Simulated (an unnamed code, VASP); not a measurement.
**Cu2S: VASP beside the unnamed code**

Aim: how closely do two programs agree when they are given the same cell, functional and k mesh? The cell is taken from a series of runs on this material, whose earlier steps may have relaxed, scaled, displaced or heated it; both programs get it as it stands.

Calculated with the unnamed code; plane waves, with VASP 6.6.1 beside it; PBEsol with D4.

## (1) Starting point

Symmetry: Imm2, No. 44, orthorhombic system. The conventional cell has a = 3.648 Å, b = 6.120 Å, c = 3.778 Å, α = 90.00°, β = 90.00°, γ = 90.00°. Nearest to Cu lie 3 S at 2.21 to 2.30 Å. S has 6 Cu at 2.21 to 2.30 Å nearest. Farther neighbours and most contacts between anions are not listed.

## (2) VASP: relaxation of cell and atoms, PBEsol with D4

The relaxed volume is the usual yardstick between codes: in a stiff, nearly cubic crystal its relative difference is about their pressure difference at one cell divided by the bulk modulus.

Lines of VASP's logs that name or quote its potential files are left out.

INCAR reads:

```
SYSTEM = Cu2S
PREC = Accurate
ENCUT = 600
EDIFF = 1E-07
NELM = 120
ISMEAR = 0
SIGMA = 0.1
LREAL = .FALSE.
ALGO = Normal
GGA = PS
IVDW = 13
NBANDS = 20
LASPH = .TRUE.
LORBIT = 11
LWAVE = .FALSE.
LCHARG = .FALSE.
ISIF = 3
IBRION = 2
NSW = 80
EDIFFG = -0.005
GGA_COMPAT = .FALSE.
NELMIN = 4
KPAR = 2
```

POSCAR reads:

```
Cu2S
1.0
   -1.8238740000      3.0599130000      1.8891830000
    1.8238740000     -3.0599130000      1.8891830000
    1.8238740000      3.0599130000     -1.8891830000
Cu S
2 1
Direct
    0.3162387884      0.6101412621      0.7060975263
    0.9040435724      0.6101412621      0.2939023103
    0.9481172549      0.9481172549      0.0000000000
```

KPOINTS reads:

```
Automatic mesh
0
Gamma
16 16 16
0 0 0
```

PAW data sets: Cu and S (PBE family, release 64).

Command:

```bash
mpirun -np 2 vasp_std
```

Numbers of over 12 decimals in the logs are rounded to 6 here.

Log:

```text
[banner, memory and clock lines left out]
running    2 mpi-ranks, on    1 nodes
 distrk:  each k-point on    1 cores,    2 groups
 distr:  one band on    1 cores,    1 groups

 POSCAR found type information on POSCAR CuS
 POSCAR found :  2 types and       3 ions
|                                                                             |
|               ----> ADVICE to this user running VASP <----                  |
|                                                                             |
|     You enforced a specific xc type in the INCAR file but a different       |
|     [... a line on the potential file left out ...]
|     I HOPE YOU KNOW WHAT YOU ARE DOING!                                     |
|                                                                             |

 LDA part: xc-table for (Slater+PW92), standard interpolation
 POSCAR, INCAR and KPOINTS ok, starting setup
 FFT: planning ... GRIDC
 FFT: planning ... GRID_SOFT
 FFT: planning ... GRID
 WAVECAR not read
 entering main loop
       N       E                     dE             d eps       ncg     rms          rms(c)
DAV:   1     0.198463016585E+03    0.19846E+03   -0.14154E+04 25064   0.233E+03
DAV:   2     0.997189109639E+00   -0.19747E+03   -0.18929E+03 24920   0.357E+02
DAV:   3    -0.147158505840E+02   -0.15713E+02   -0.15132E+02 31100   0.122E+02
DAV:   4    -0.153067968684E+02   -0.59095E+00   -0.58800E+00 34840   0.218E+01
DAV:   5    -0.153217513243E+02   -0.14954E-01   -0.14951E-01 32496   0.313E+00    0.154E+01
DAV:   6    -0.149191618088E+02    0.40259E+00   -0.29655E+01 28108   0.136E+02    0.972E+00
DAV:   7    -0.133295528098E+02    0.15896E+01   -0.69437E+00 28900   0.771E+01    0.350E+00
DAV:   8    -0.133354557305E+02   -0.59029E-02   -0.43485E-01 39556   0.123E+01    0.153E+00
DAV:   9    -0.133156470246E+02    0.19809E-01   -0.86415E-02 35028   0.728E+00    0.163E-01
DAV:  10    -0.133159551865E+02   -0.30816E-03   -0.46726E-03 39608   0.959E-01    0.122E-01
DAV:  11    -0.133158342145E+02    0.12097E-03   -0.13905E-03 29360   0.967E-01    0.451E-02
DAV:  12    -0.133158000598E+02    0.34155E-04   -0.12432E-04 34600   0.293E-01    0.215E-02
DAV:  13    -0.133157977532E+02    0.23066E-05   -0.13981E-05 40792   0.616E-02    0.810E-03
DAV:  14    -0.133157976155E+02    0.13777E-06   -0.34191E-06 38996   0.413E-02    0.621E-03
DAV:  15    -0.133157976848E+02   -0.69306E-07   -0.50973E-07 32296   0.120E-02
   1 F= -.14123728E+02 E0= -.14123616E+02  d E =-.141237E+02
[... from here on, the cycles between the ionic steps are left out ...]
   2 F= -.14123896E+02 E0= -.14123780E+02  d E =-.168295E-03
   3 F= -.14123969E+02 E0= -.14123854E+02  d E =-.240812E-03
   4 F= -.14123966E+02 E0= -.14123851E+02  d E =-.237752E-03
   5 F= -.14123967E+02 E0= -.14123853E+02  d E =-.239289E-03
   6 F= -.14123976E+02 E0= -.14123861E+02  d E =-.869785E-05
   7 F= -.14123996E+02 E0= -.14123882E+02  d E =-.288273E-04
   8 F= -.14124006E+02 E0= -.14123892E+02  d E =-.386302E-04
   9 F= -.14124011E+02 E0= -.14123897E+02  d E =-.540489E-05
  10 F= -.14124022E+02 E0= -.14123908E+02  d E =-.156945E-04
  11 F= -.14124017E+02 E0= -.14123904E+02  d E =-.115096E-04
  12 F= -.14124024E+02 E0= -.14123910E+02  d E =-.179501E-04
 curvature:  -0.95 expect dE=-0.111E-04 dE for cont linesearch -0.527E-08
 trial: gam= 0.24721 g(F)=  0.165E-05 g(S)=  0.101E-04 ort =-0.806E-06 (trialstep = 0.449E+00)
 search vector abs. value=  0.185E-04
 bond charge predicted
       N       E                     dE             d eps       ncg     rms          rms(c)
DAV:   1    -0.133183779840E+02   -0.12018E-03   -0.64843E-04 38860   0.327E-01    0.295E-02
DAV:   2    -0.133183717703E+02    0.62137E-05   -0.12123E-04 28820   0.274E-01    0.139E-02
DAV:   3    -0.133183668838E+02    0.48865E-05   -0.25042E-05 28260   0.137E-01    0.618E-03
DAV:   4    -0.133183662583E+02    0.62546E-06   -0.18298E-06 38576   0.174E-02    0.240E-03
DAV:   5    -0.133183661785E+02    0.79758E-07   -0.98700E-08 15264   0.941E-03
  13 F= -.14124027E+02 E0= -.14123914E+02  d E =-.351508E-05
 trial-energy change:   -0.000004  1 .order   -0.000003   -0.000005   -0.000002
 step:   0.6852(harm=  0.6852)  dis= 0.00037  next Energy=   -14.124028 (dE=-0.396E-05)
 reached required accuracy - stopping structural energy minimisation
```

OUTCAR, selected parts (step 2):

```text
ion  position               nearest neighbor table
   1  0.316  0.610  0.706-   3 2.21   3 2.30   3 2.30   2 2.52   2 2.68   2 2.68   2 2.68   2 2.68

  LATTYP: Found a body centered orthorhombic cell.
 ALAT       =     3.6477480000
 B/A-ratio  =     1.0358078464
 C/A-ratio  =     1.6776997753

 Subroutine GETGRP returns: Found  4 space group operations
 (whereof  4 operations were pure point group operations)

The static configuration has the point symmetry C_2v.

 Found    621 irreducible k-points:

   k-points           NKPTS =    621   k-points in BZ     NKDIM =    621   number of bands    NBANDS=     20

   dimension x,y,z NGX =    32 NGY =   32 NGZ =   32
   dimension x,y,z NGXF=    64 NGYF=   64 NGZF=   64

   ENCUT  =  600.0 eV  44.10 Ry    6.64 a.u.   8.05  8.05  8.05*2*pi/ulx,y,z

   NELECT =      28.0000    total number of electrons

 k-points in reciprocal lattice and weights: Automatic mesh
   0.00000000  0.00000000  0.00000000       0.000
   0.06250000  0.00000000  0.00000000       0.001
   0.12500000  0.00000000  0.00000000       0.001
   0.18750000  0.00000000  0.00000000       0.001
   0.25000000  0.00000000  0.00000000       0.001
   0.31250000  0.00000000  0.00000000       0.001
   0.37500000  0.00000000  0.00000000       0.001
   0.43750000  0.00000000  0.00000000       0.001
   0.50000000  0.00000000  0.00000000       0.000
[...]
-0.43750000 -0.43750000  0.43750000       0.000
   0.50000000  0.50000000  0.50000000       0.000

 average (electrostatic) potential at core
       1 -64.0300       2 -64.0300       3 -85.6204

 E-fermi :   7.6302

 k-point     1 :       0.0000    0.0000    0.0000
  band No.  band energies     occupation
    ...
     10       4.7131      2.00000
     11       5.1433      2.00000
     12       5.8516      2.00000
     13       6.6275      2.00000
     14       7.1544      2.00000
     15       7.8049      0.01348
     16      11.0132      0.00000
     17      12.1131      0.00000
     18      12.5574      0.00000
     19      14.6824      0.00000
    ...

 k-point     2 :       0.0625    0.0000    0.0000
  band No.  band energies     occupation
    ...
     10       4.7145      2.00000
     11       5.1235      2.00000
     12       5.7661      2.00000
     13       6.5629      2.00000
     14       7.3308      1.99998
     15       7.7374      0.12981
     16      11.1433      0.00000
     17      12.0858      0.00000
     18      12.2380      0.00000
     19      14.8472      0.00000
    ...

 k-point     3 :       0.1250    0.0000    0.0000
  band No.  band energies     occupation
    ...
     10       4.7118      2.00000
     11       5.0668      2.00000
     12       5.5646      2.00000
     13       6.4751      2.00000
     14       7.5703      1.60345
     15       7.6849      0.43977
     16      11.4816      0.00000
     17      11.4884      0.00000
     18      12.2772      0.00000
     19      15.0646      0.00000
    ...

  DFT-D4 for vdW energy calculation

  Edisp (eV):   -0.80566

  Total      -0.01268     0.00593    -0.01282     0.00000     0.00000     0.00000
  in kB      -0.48022     0.22457    -0.48563     0.00000     0.00000     0.00000
  external pressure =       -0.25 kB  Pullay stress =        0.00 kB

  energy-cutoff  :      600.00
  volume of cell :       42.31
      direct lattice vectors                 reciprocal lattice vectors
    -1.829403289  3.058099528  1.890521886     0.000000000  0.163500238  0.264477234
     1.829403289 -3.058099528  1.890521886     0.273313163  0.000000000  0.264477234
     1.829403289  3.058099528 -1.890521886     0.273313163  0.163500238  0.000000000

 POSITION                                       TOTAL-FORCE (eV/Angst)
 -----------------------------------------------------------------------------------
      1.82940      1.26343      0.41308         0.000000      0.003681     -0.000174
     -0.00000      1.79467      2.30360         0.000000     -0.003681     -0.000174
      0.00000      0.00000      3.59161        -0.000000     -0.000000      0.000349
 -----------------------------------------------------------------------------------
    total drift:                               -0.000001      0.000178     -0.000195

  FREE ENERGIE OF THE ION-ELECTRON SYSTEM (eV)
  ---------------------------------------------------
  free  energy   TOTEN  =       -14.1240273099 eV

  energy  without entropy=      -14.1238002866  energy(sigma->0) =      -14.12391380

 reached required accuracy - stopping structural energy minimisation

 total charge
# of ion       s       p       d       tot
------------------------------------------
    1        0.401   0.387   9.262  10.050
    2        0.401   0.387   9.262  10.050
    3        1.301   2.375   0.000   3.677
--------------------------------------------------
tot          2.102   3.149  18.524  23.776

[... 3 further parts left out ...]
```

[end of part 1 of 2]

[Lines on the potential files, build, host, timing and source positions are cut from VASP's logs without a mark.]

[Logs are printed without paths, hosts, clocks, repeated set-up lines and the standing remarks that a program may print on its own settings, such as how far it seeks lower states.]

[Hosts, paths, dates, database ids (printed as entryN), source tags and the programs' standing remarks are cut or masked in the printed files.]

[VASP runs that did not converge can be left out without a line of their own.]
